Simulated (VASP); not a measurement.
**MnAs with r2SCAN: from relaxation to properties**

Aim: relax MnAs with r2SCAN, compute its properties on that cell and hold them against experiment. The steps: magnetic order: ferromagnetic, magnetic order: antiferromagnetic within the cell, magnetic order: antiferromagnetic, q = (0, 0, 1/2), magnetic order: antiferromagnetic, q = (1/2, 1/2, 1/2), magnetic order: antiferromagnetic, q = (1/2, 1/2, 0), the orders side by side, relaxing cell and atoms (r2SCAN), single point with fields (r2SCAN), band structure (r2SCAN), density of states (r2SCAN), zone-centre phonons (r2SCAN) and optical spectrum (r2SCAN). The start is a computed cell from the Materials Project.

Program: VASP 6.6.1. Level of theory: r2SCAN, spin-polarised from a ferromagnetic start; plane waves and PAW (Mn_pv, As), in the first sound run; inputs show where later runs differ. Results are calculated unless marked as measured.

The experiments to compare with:

For MnAs, hexagonal NiAs-type (alpha) (phase-pure powder from solid-state synthesis, 298 K), “Local Symmetry Deviation from the Average Structure of MnAs Revealed by Pair Distribution Function” (2024, pmc:11337163) gives, by synchrotron powder XRD, Rietveld: lattice constant a (a of hexagonal cell) 3.72132 ± 3e-05 Å [room-temperature average structure; PDF shows local orthorhombic distortion]; lattice constant c (c of hexagonal cell) 5.70548 ± 2e-05 Å [room-temperature average structure; PDF shows local orthorhombic distortion].

“Tunable Second-Order Structural Transition in As-Deficient MnAs” (2024, arxiv:2408.07781) quotes from earlier work for MnAs, hexagonal NiAs-type (stoichiometric single crystal from earlier work, 0 K): moment of Mn (saturation moment per Mn at 0 K, earlier single crystal) 3.4 ± 0.03 μB [literature value quoted from ref. [15]; 0 K value is necessarily extrapolated].

Most raw output is cut from this account.

### 1. Set-up

Symmetry: P6_3/mmc, No. 194, hexagonal system. The conventional cell has a = 3.747 Å, b = 3.747 Å, c = 5.716 Å, α = 90.00°, β = 90.00°, γ = 120.00°. Nearest to Mn lie 6 As at 2.59 Å and 2 Mn at 2.86 Å. Nearest to As lie 6 Mn at 2.59 Å. Farther neighbours are not listed.

### 2. Magnetic order: ferromagnetic

The properties of a magnet depend on its order, so a few collinear patterns are compared first on the cell as listed, beginning with all moments parallel. r2SCAN adds the kinetic-energy density, costs more than a GGA and is run with LASPH.

Input file INCAR:

```
SYSTEM = MnAs
PREC = Accurate
ENCUT = 400
EDIFF = 1E-06
NELM = 100
ISMEAR = 0
SIGMA = 0.05
LREAL = .FALSE.
ALGO = Normal
METAGGA = R2SCAN
LASPH = .TRUE.
NBANDS = 31
ISPIN = 2
MAGMOM = 4 4 0 0
LMAXMIX = 4
LORBIT = 11
LWAVE = .FALSE.
LCHARG = .FALSE.
KPAR = 8
ISIF = 2
```

Input file POSCAR:

```
MnAs
1.0
    3.7474839740      0.0000000000      0.0000000000
   -1.8737419870      3.2454163217      0.0000000000
    0.0000000000      0.0000000000      5.7162292751
Mn As
2 2
Direct
    0.0000000000      0.0000000000      0.0000000000
    0.0000000000      0.0000000000      0.5000000000
    0.6666666700      0.3333333300      0.7500000000
    0.3333333300      0.6666666700      0.2500000000
```

Input file KPOINTS:

```
Automatic mesh
0
Gamma
7 7 4
0 0 0
```

The projector-augmented-wave data sets are Mn_pv and As (PBE family, release 64).

Started as:

```
mpirun -np 8 vasp_std
```

The job ended after 1.7 min (8 MPI ranks of AMD EPYC 7R43, shared host; peak memory 1.5 GiB).

The k-mesh is coarse for a metal. The PAW data sets were made with PBE, which is usual practice but a small mismatch for other functionals.

This step gave:

- SCF cycles: 18
- electrons: 36
- bands: 31
- irreducible k-points: 24
- symmetry operations: 24
- free energy (TOTEN): -60.8621 eV
- energy at zero smearing: -60.8611 eV
- Fermi energy: 6.709 eV
- pressure: -0.2738 GPa
- moment of the cell, from the last line of the log: 7.348 μB
- metallic: yes

Spin moment in the PAW sphere by atom:

```
atom  spin moment in the PAW sphere (μB)
 Mn1                                3.78
 Mn2                                3.78
 As3                               -0.17
 As4                               -0.17
```

The run ends ferromagnetic with a largest moment of 3.78 μB, and the mesh shows no gap.

### 3. Magnetic order: antiferromagnetic within the cell

This step: r2SCAN, spin-polarised from an antiferromagnetic start; plane waves and PAW (Mn_pv, As) (VASP 6.6.1).

Next, a pattern with opposite moments.

Edit INCAR of step 2 so:

```diff
@@ -11,5 +11,5 @@
 LASPH = .TRUE.
-NBANDS = 31
+NBANDS = 26
 ISPIN = 2
-MAGMOM = 4 4 0 0
+MAGMOM = 4 -4 0 0
 LMAXMIX = 4
```

POSCAR is that of step 2.

KPOINTS is that of step 2.

Started as:

```
mpirun -np 8 vasp_std
```

It took 74 s on 8 MPI ranks; peak memory 1.5 GiB.

At this level the cell is under a tension of 3.0 GPa, so at these settings it is away from equilibrium.

Numbers from this step:

| Quantity | Value |
| --- | --- |
| bands | 26 |
| free energy (TOTEN) | -60.5497 eV |
| energy at zero smearing | -60.5485 eV |
| Fermi energy | 6.362 eV |
| pressure | -2.964 GPa |

Spin moment in the PAW sphere by atom:

```csv
atom,spin moment in the PAW sphere (μB)
Mn1,3.62
Mn2,-3.62
As3,0.00
As4,0.00
```

The energy lies +78.2 meV an atom from the first pattern. The run ends antiferromagnetic with a largest moment of 3.62 μB, and the mesh shows no gap.

### 4. Magnetic order: antiferromagnetic, q = (0, 0, 1/2)

System of this step: MnAs. Symmetry: P6_3/mmc, No. 194, hexagonal system. The conventional cell has a = 3.747 Å, b = 3.747 Å, c = 5.716 Å, α = 90.00°, β = 90.00°, γ = 120.00°. Nearest to Mn lie 6 As at 2.59 Å and 2 Mn at 2.86 Å. As has 6 Mn at 2.59 Å nearest. Farther neighbours are not listed.

Next, a pattern with opposite moments, which needs a doubled cell; q is given in the reciprocal vectors of the primitive cell.

Edit INCAR of step 3 so:

```diff
@@ -11,5 +11,5 @@
 LASPH = .TRUE.
-NBANDS = 26
+NBANDS = 48
 ISPIN = 2
-MAGMOM = 4 -4 0 0
+MAGMOM = 4 -4 4 -4 0 0 0 0
 LMAXMIX = 4
```

Input file POSCAR:

```
MnAs
1.0
    3.7474839740      0.0000000000      0.0000000000
   -1.8737419870      3.2454163217      0.0000000000
    0.0000000000      0.0000000000     11.4324585502
Mn As
4 4
Direct
    0.0000000000      0.0000000000      0.0000000000
    0.0000000000      0.0000000000      0.5000000000
    0.0000000000      0.0000000000      0.2500000000
    0.0000000000      0.0000000000      0.7500000000
    0.6666666700      0.3333333300      0.3750000000
    0.6666666700      0.3333333300      0.8750000000
    0.3333333300      0.6666666700      0.1250000000
    0.3333333300      0.6666666700      0.6250000000
```

Input file KPOINTS:

```
Automatic mesh
0
Gamma
7 7 2
0 0 0
```

Started as:

```
mpirun -np 8 vasp_std
```

It took 3.1 min on 8 MPI ranks; peak memory 2.6 GiB.

At this level the cell is under a tension of 2.1 GPa, so at these settings it is away from equilibrium.

This step gave:

- electrons: 72
- bands: 48
- irreducible k-points: 16
- symmetry operations: 12
- free energy (TOTEN): -121.4625 eV
- energy at zero smearing: -121.4599 eV
- Fermi energy: 6.562 eV
- pressure: -2.086 GPa

Spin moment in the PAW sphere by atom:

| atom | spin moment in the PAW sphere (μB) |
| --- | --- |
| Mn1 | 3.69 |
| Mn2 | -3.69 |
| Mn3 | 3.69 |
| Mn4 | -3.69 |
| As5 | 0.00 |
| As6 | 0.00 |
| As7 | -0.18 |
| As8 | 0.18 |

Force by atom:

```
atom  x (eV/Å)  y (eV/Å)  z (eV/Å)   size
 Mn1     0.000     0.000    -0.424  0.424
 Mn2     0.000     0.000    -0.424  0.424
 Mn3     0.000     0.000     0.424  0.424
 Mn4     0.000     0.000     0.424  0.424
 As5     0.000     0.000     0.000  0.000
 As6     0.000     0.000     0.000  0.000
 As7     0.000     0.000     0.000  0.000
 As8     0.000     0.000     0.000  0.000
```

The energy lies +32.8 meV an atom from the first pattern. The run ends antiferromagnetic with a largest moment of 3.69 μB, and the mesh shows no gap.

### 5. Magnetic order: antiferromagnetic, q = (1/2, 1/2, 1/2)

INCAR is that of step 4.

Input file POSCAR:

```
MnAs
1.0
    7.4949679480      0.0000000000      0.0000000000
    1.8737419870      3.2454163217      0.0000000000
    3.7474839740      0.0000000000      5.7162292751
Mn As
4 4
Direct
    0.0000000000      0.0000000000      0.0000000000
    0.5000000000      0.0000000000      0.0000000000
    0.7500000000      0.0000000000      0.5000000000
    0.2500000000      0.0000000000      0.5000000000
    0.7916666700      0.3333333300      0.7500000000
    0.2916666700      0.3333333300      0.7500000000
    0.7083333300      0.6666666700      0.2500000000
    0.2083333300      0.6666666700      0.2500000000
```

Input file KPOINTS:

```
Automatic mesh
0
Gamma
7 7 7
0 0 0
```

Started as:

```
mpirun -np 8 vasp_std
```

The job ended after 9.1 min (8 MPI ranks; peak memory 4.4 GiB).

This step gave:

| Item | Value |
| --- | --- |
| SCF cycles | 17 |
| irreducible k-points | 64 |
| symmetry operations | 4 |
| free energy (TOTEN) | -121.3302 eV |
| energy at zero smearing | -121.3270 eV |
| Fermi energy | 6.499 eV |
| pressure | -0.7242 GPa |

Spin moment in the PAW sphere by atom:

```csv
atom,spin moment in the PAW sphere (μB)
Mn1,3.71
Mn2,-3.71
Mn3,3.71
Mn4,-3.71
As5,0.00
As6,0.00
As7,-0.07
As8,0.07
```

Force by atom:

```csv
atom,x (eV/Å),y (eV/Å),z (eV/Å),size
Mn1,-0.173,0.100,-0.154,0.252
Mn2,-0.173,0.100,-0.154,0.252
Mn3,-0.173,0.100,0.154,0.252
Mn4,-0.173,0.100,0.154,0.252
As5,0.177,-0.102,0.000,0.205
As6,0.177,-0.102,0.000,0.205
As7,0.168,-0.097,0.000,0.194
As8,0.168,-0.097,0.000,0.194
```

The energy lies +49.4 meV an atom from the first pattern. The run ends antiferromagnetic with a largest moment of 3.71 μB, and the mesh shows no gap.

### 6. Magnetic order: antiferromagnetic, q = (1/2, 1/2, 0)

INCAR is that of step 5.

Input file POSCAR:

```
MnAs
1.0
    7.4949679480      0.0000000000      0.0000000000
    1.8737419870      3.2454163217      0.0000000000
    0.0000000000      0.0000000000      5.7162292751
Mn As
4 4
Direct
    0.0000000000      0.0000000000      0.0000000000
    0.5000000000      0.0000000000      0.0000000000
    0.0000000000      0.0000000000      0.5000000000
    0.5000000000      0.0000000000      0.5000000000
    0.1666666700      0.3333333300      0.7500000000
    0.6666666700      0.3333333300      0.7500000000
    0.8333333300      0.6666666700      0.2500000000
    0.3333333300      0.6666666700      0.2500000000
```

Input file KPOINTS:

```
Automatic mesh
0
Gamma
7 7 4
0 0 0
```

Started as:

```
mpirun -np 8 vasp_std
```

Run time: 6.5 min. Hardware: 8 MPI ranks; peak memory 3.6 GiB; 41 min of CPU time.

At this level the cell is under a tension of 2.2 GPa, so at these settings it is away from equilibrium.

Numbers from this step:

* SCF cycles: 19
* irreducible k-points: 48
* symmetry operations: 8
* free energy (TOTEN): -121.1773 eV
* energy at zero smearing: -121.1750 eV
* Fermi energy: 6.525 eV
* pressure: -2.197 GPa

Spin moment in the PAW sphere by atom:

```
atom  spin moment in the PAW sphere (μB)
 Mn1                                3.65
 Mn2                               -3.65
 Mn3                                3.65
 Mn4                               -3.65
 As5                               -0.02
 As6                                0.02
 As7                               -0.02
 As8                                0.02
```

The energy lies +68.4 meV an atom from the first pattern. The run ends antiferromagnetic with a largest moment of 3.65 μB, and the mesh shows no gap.

### 7. The orders side by side

This step: collinear orders at r2SCAN; plane waves and PAW (VASP 6.6.1).

No new run; the numbers come from the runs before.

Patterns, by row:

```
                                 start  atoms  energy less that of the first (meV/atom)  largest site moment (μB)          end state
                         ferromagnetic      4                                         0                      3.78      ferromagnetic
     antiferromagnetic within the cell      4                                      78.2                      3.62  antiferromagnetic
    antiferromagnetic, q = (0, 0, 1/2)      8                                      32.8                      3.69  antiferromagnetic
antiferromagnetic, q = (1/2, 1/2, 1/2)      8                                      49.4                      3.71  antiferromagnetic
  antiferromagnetic, q = (1/2, 1/2, 0)      8                                      68.4                      3.65  antiferromagnetic
```

The session goes on in the lowest magnetic state found: ferromagnetic. The next one lies 32.8 meV an atom higher.

### 8. Relaxing cell and atoms (r2SCAN)

This step: r2SCAN, spin-polarised from a ferromagnetic start; plane waves and PAW (Mn_pv, As) (VASP 6.6.1).

System of this step: MnAs. It takes space group P6_3/mmc (No. 194, hexagonal). Conventional cell: a = 3.747 Å, b = 3.747 Å, c = 5.716 Å, α = 90.00°, β = 90.00°, γ = 120.00°. Nearest to Mn lie 6 As at 2.59 Å and 2 Mn at 2.86 Å. Nearest to As lie 6 Mn at 2.59 Å. Farther neighbours are not listed.

The start need not lie at this functional's minimum. ISIF = 3 frees volume, shape and positions, and EDIFFG sets the threshold on forces and stress at which the search stops.

Edit INCAR of step 6 so:

```diff
@@ -11,5 +11,5 @@
 LASPH = .TRUE.
-NBANDS = 48
+NBANDS = 31
 ISPIN = 2
-MAGMOM = 4 -4 4 -4 0 0 0 0
+MAGMOM = 3.78 3.78 -0.17 -0.17
 LMAXMIX = 4
@@ -19,2 +19,5 @@
 KPAR = 8
-ISIF = 2
+IBRION = 2
+NSW = 60
+ISIF = 3
+EDIFFG = -0.01
```

Input file POSCAR:

```
MnAs
1.0
    3.7474839740      0.0000000000      0.0000000000
   -1.8737419870      3.2454163217      0.0000000000
    0.0000000000      0.0000000000      5.7162292751
Mn As
2 2
Direct
    0.0000000000      0.0000000000      0.0000000000
    0.0000000000      0.0000000000      0.5000000000
    0.6666666700      0.3333333300      0.7500000000
    0.3333333300      0.6666666700      0.2500000000
```

KPOINTS is that of step 6.

Started as:

```
mpirun -np 8 vasp_std
```

Elapsed: 2.6 min, on 8 MPI ranks; peak memory 1.7 GiB; 16 min of CPU time.

The magnetic order is the lowest of the few collinear ones that converged above; longer or canted patterns were not tried. The run keeps the 24 symmetry operations of its start, so it cannot find a distortion of lower symmetry.

Relaxation path:

| step | energy less that of the first step (eV) | largest force (eV/Å) | pressure (GPa) | volume (Å³) |
| --- | --- | --- | --- | --- |
| 1 | 0.0000 | 0.0000 | -0.27 | 69.52 |
| 2 | -0.0002 | 0.0000 | 0.14 | 69.22 |
| 3 | -0.0002 | 0.0000 | 0.05 | 69.29 |

```csv
"conventional cell, symmetrised",before,after,change
a (Å),3.747,3.743,-0.1 %
b (Å),3.747,3.743,-0.1 %
c (Å),5.716,5.711,-0.1 %
volume (Å³/atom),17.38,17.32,-0.3 %
```

Final coordinates:

```
Mn As
1.0
     3.74300    0.00000    0.00000
    -1.87150    3.24153    0.00000
     0.00000    0.00000    5.71104
Mn As
2 2
Direct
  0.00000 0.00000 0.00000
  0.00000 0.00000 0.50000
  0.66667 0.33333 0.75000
  0.33333 0.66667 0.25000
```

This step gave:

```
electrons                                         : 36
bands                                             : 31
irreducible k-points                              : 24
symmetry operations                               : 24
free energy (TOTEN)                               : -60.8624 eV
energy at zero smearing                           : -60.8614 eV
Fermi energy                                      : 6.751 eV
pressure                                          : 0.04928 GPa
moment of the cell, from the last line of the log : 7.346 μB
SCF cycles over all ionic steps                   : 35
```

Spin moment in the PAW sphere by atom:

```
atom  spin moment in the PAW sphere (μB)
 Mn1                                3.78
 Mn2                                3.78
 As3                               -0.17
 As4                               -0.17
```

It ends with forces that vanish by symmetry and a pressure of 0.05 GPa.

### 9. Single point with fields (r2SCAN)

A single point on the relaxed cell gives a clean self-consistent state, with density, ELF and potential written out.

Edit INCAR of step 8 so:

```diff
@@ -17,7 +17,5 @@
 LWAVE = .FALSE.
-LCHARG = .FALSE.
-KPAR = 8
-IBRION = 2
-NSW = 60
-ISIF = 3
-EDIFFG = -0.01
+LCHARG = .TRUE.
+ISIF = 2
+LELF = .TRUE.
+LVHAR = .TRUE.
```

Input file POSCAR:

```
MnAs
1.0
    3.7429966838      0.0000000000      0.0000000000
   -1.8714983419      3.2415302144      0.0000000000
    0.0000000000      0.0000000000      5.7110416958
Mn As
2 2
Direct
    0.0000000000      0.0000000000      0.0000000000
    0.0000000000      0.0000000000      0.5000000000
    0.6666666700      0.3333333300      0.7500000000
    0.3333333300      0.6666666700      0.2500000000
```

KPOINTS is that of step 8.

Started as:

```
mpirun -np 8 vasp_std
```

Wall time 78 s (8 MPI ranks); peak memory 0.74 GiB.

With spin, VASP writes an ELF for each channel.

This step gave:

```
bands                   : 32
free energy (TOTEN)     : -60.8614 eV
energy at zero smearing : -60.8604 eV
pressure                : 0.04199 GPa
```

Valence electrons inside each PAW sphere by angular momentum. Sphere charges, by row:

```csv
atom,s (e),p (e),d (e),tot (e)
Mn1,0.297,6.245,4.972,11.52
Mn2,0.297,6.245,4.972,11.52
As3,1.236,1.577,0.042,2.855
As4,1.236,1.577,0.042,2.855
```

Spin density in the ac plane at fractional y = 0.000, with atoms of Mn within 0.2 Å of it.

Ten even steps from '0' (0.0 e/Å³) to '9' (5.8 e/Å³), each cell a mean:
```
75200000000026
32000000000012
00000000000000
00000000000000
00000000000000
00000000000000
00000000000000
10000000000000
43100000000013
86200000000036
96200000000037
53100000000014
11000000000001
00000000000000
00000000000000
00000000000000
00000000000000
00000000000000
21000000000001
64100000000025
96200000000037
```
Columns run along a (3.7 Å), rows up along c (5.7 Å). Atoms in or near the plane, at fractional coordinates: Mn at (0.00, 0.00), Mn at (0.00, 0.50).

Valence density in the ac plane at fractional y = 0.000, with atoms of Mn within 0.2 Å of it. It is the smooth field of the valence electrons, not physical close to the nuclei.

Values in e/Å³, 21 rows by 14 columns, each cell a mean:
```
13  9  4  1  0  0  0  0  0  0  0  1  5 11
 6  4  2  0  0  0  0  0  0  0  0  1  2  5
 1  1  0  0  0  0  0  0  0  0  0  0  1  1
 0  0  0  0  0  0  0  0  0  0  0  0  0  0
 0  0  0  0  0  0  0  0  0  0  0  0  0  0
 0  0  0  0  0  0  0  0  0  0  0  0  0  0
 0  0  0  0  0  0  0  0  0  0  0  0  0  0
 2  1  1  0  0  0  0  0  0  0  0  0  1  1
 8  6  2  0  0  0  0  0  0  0  0  1  3  6
15 10  4  1  0  0  0  0  0  0  0  1  6 12
16 11  5  1  0  0  0  0  0  0  0  1  6 13
10  7  3  0  0  0  0  0  0  0  0  1  3  8
 3  2  1  0  0  0  0  0  0  0  0  0  1  3
 1  0  0  0  0  0  0  0  0  0  0  0  0  0
 0  0  0  0  0  0  0  0  0  0  0  0  0  0
 0  0  0  0  0  0  0  0  0  0  0  0  0  0
 0  0  0  0  0  0  0  0  0  0  0  0  0  0
 1  1  0  0  0  0  0  0  0  0  0  0  0  1
 4  3  1  0  0  0  0  0  0  0  0  0  1  3
12  8  3  1  0  0  0  0  0  0  0  1  4  9
16 12  5  1  0  0  0  0  0  0  0  2  6 13
```
Columns run along a (3.7 Å), rows up along c (5.7 Å). Atoms in or near the plane, at fractional coordinates: Mn at (0.00, 0.00), Mn at (0.00, 0.50).

ELF of up spins in the ac plane at fractional y = 0.000, with atoms of Mn within 0.2 Å of it. It is the smooth field of the valence electrons, not physical close to the nuclei.

Ten even steps from '0' (0.01) to '9' (0.66), each cell a mean:
```
02432333332431
33433455543343
43334677764233
22246899975322
22357999986432
22357999986432
22235799875322
43324677753234
23433444432343
01432333322431
01432233322430
13432344432342
44323566643334
32235788875323
22346899986422
23357999986432
22246899986322
33235788864223
34323456543334
12432333332332
01332222222430
```
Columns run along a (3.7 Å), rows up along c (5.7 Å). Atoms in or near the plane, at fractional coordinates: Mn at (0.00, 0.00), Mn at (0.00, 0.50).

In this run the pressure is 0.04 GPa, small enough to go on.

(Part 1 of 2 ends here.)

[Lines on the potential files, build, host, timing and source positions are cut from VASP's logs without a mark.]

[Logs are printed without paths, hosts, clocks, repeated set-up lines and the standing remarks that a program may print on its own settings, such as how far it seeks lower states.]

[Hosts, paths, dates, database ids (printed as entryN), source tags and the programs' standing remarks are cut or masked in the printed files.]

[A measured line is paired with the nearest computed mode of its activity, which favours agreement.]

[In band tables of VASP the shares of atoms and orbitals are scaled to a sum of 1 inside the atoms' spheres.]
